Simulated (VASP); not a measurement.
Wanted: the native input for a VASP 6.6.1 run.

```
Task                   : single point
Functional             : LDA
Potentials or basis    : VASP PAW LDA potentials, release 64 (Ti_sv, Rh_pv)
Cutoff                 : 520 eV
k mesh                 : 16 × 16 × 16
Occupations            : gaussian, width 0.15 eV
Spin                   : no spin polarisation
Dipole correction      : no
Further INCAR settings : ALGO = Fast; EDIFF = 1e-07; NBANDS = 20
```

The structure of TiRh lies in POSCAR:

```
TiRh
1.0
    3.1152020000      0.0000000000      0.0000000000
    0.0000000000      3.1152020000      0.0000000000
    0.0000000000      0.0000000000      3.1152020000
Ti Rh
1 1
Direct
    0.5092666586      0.5092666586      0.5092666586
    0.0000000000      0.0000000000      0.0000000000
```

The cell comes from a database or a generator and needn't be the stable form of this composition.

The cell isn't the ideal one: all Ti atoms moved -0.050 Å, as atom 1 towards its neighbour atom 2 (Rh) at 2.698 Å.

These files were run (other wordings do the same):

INCAR

```
PREC = Accurate
ENCUT = 520
EDIFF = 1E-7
ISMEAR = 0
SIGMA = 0.15
LREAL = False
LASPH = True
NELM = 100
ALGO = Fast
ISIF = 2
LWAVE = False
LCHARG = True
LELF = True
LVHAR = True
NBANDS = 20
```

KPOINTS

```
regular mesh
0
Gamma
  16 16 16
```

Potentials or basis: VASP PAW LDA potentials, release 64 (Ti_sv, Rh_pv).

Run with:

```sh
$ cat potpaw_LDA.64/Ti_sv/POTCAR potpaw_LDA.64/Rh_pv/POTCAR > POTCAR
$ mpirun -np 1 vasp_std > vasp.out
```

Results of the run:

```json
{"Pressure": "-12.6 GPa", "Largest force": "0.150 eV/Å", "Band gap on the k mesh": "none (metal or under the smearing width)"}
```

Run time: 2.8 min on 1 thread of Intel(R) Xeon(R) 6975P-C (Granite Rapids) (shared host), peak memory 0.34 GiB.
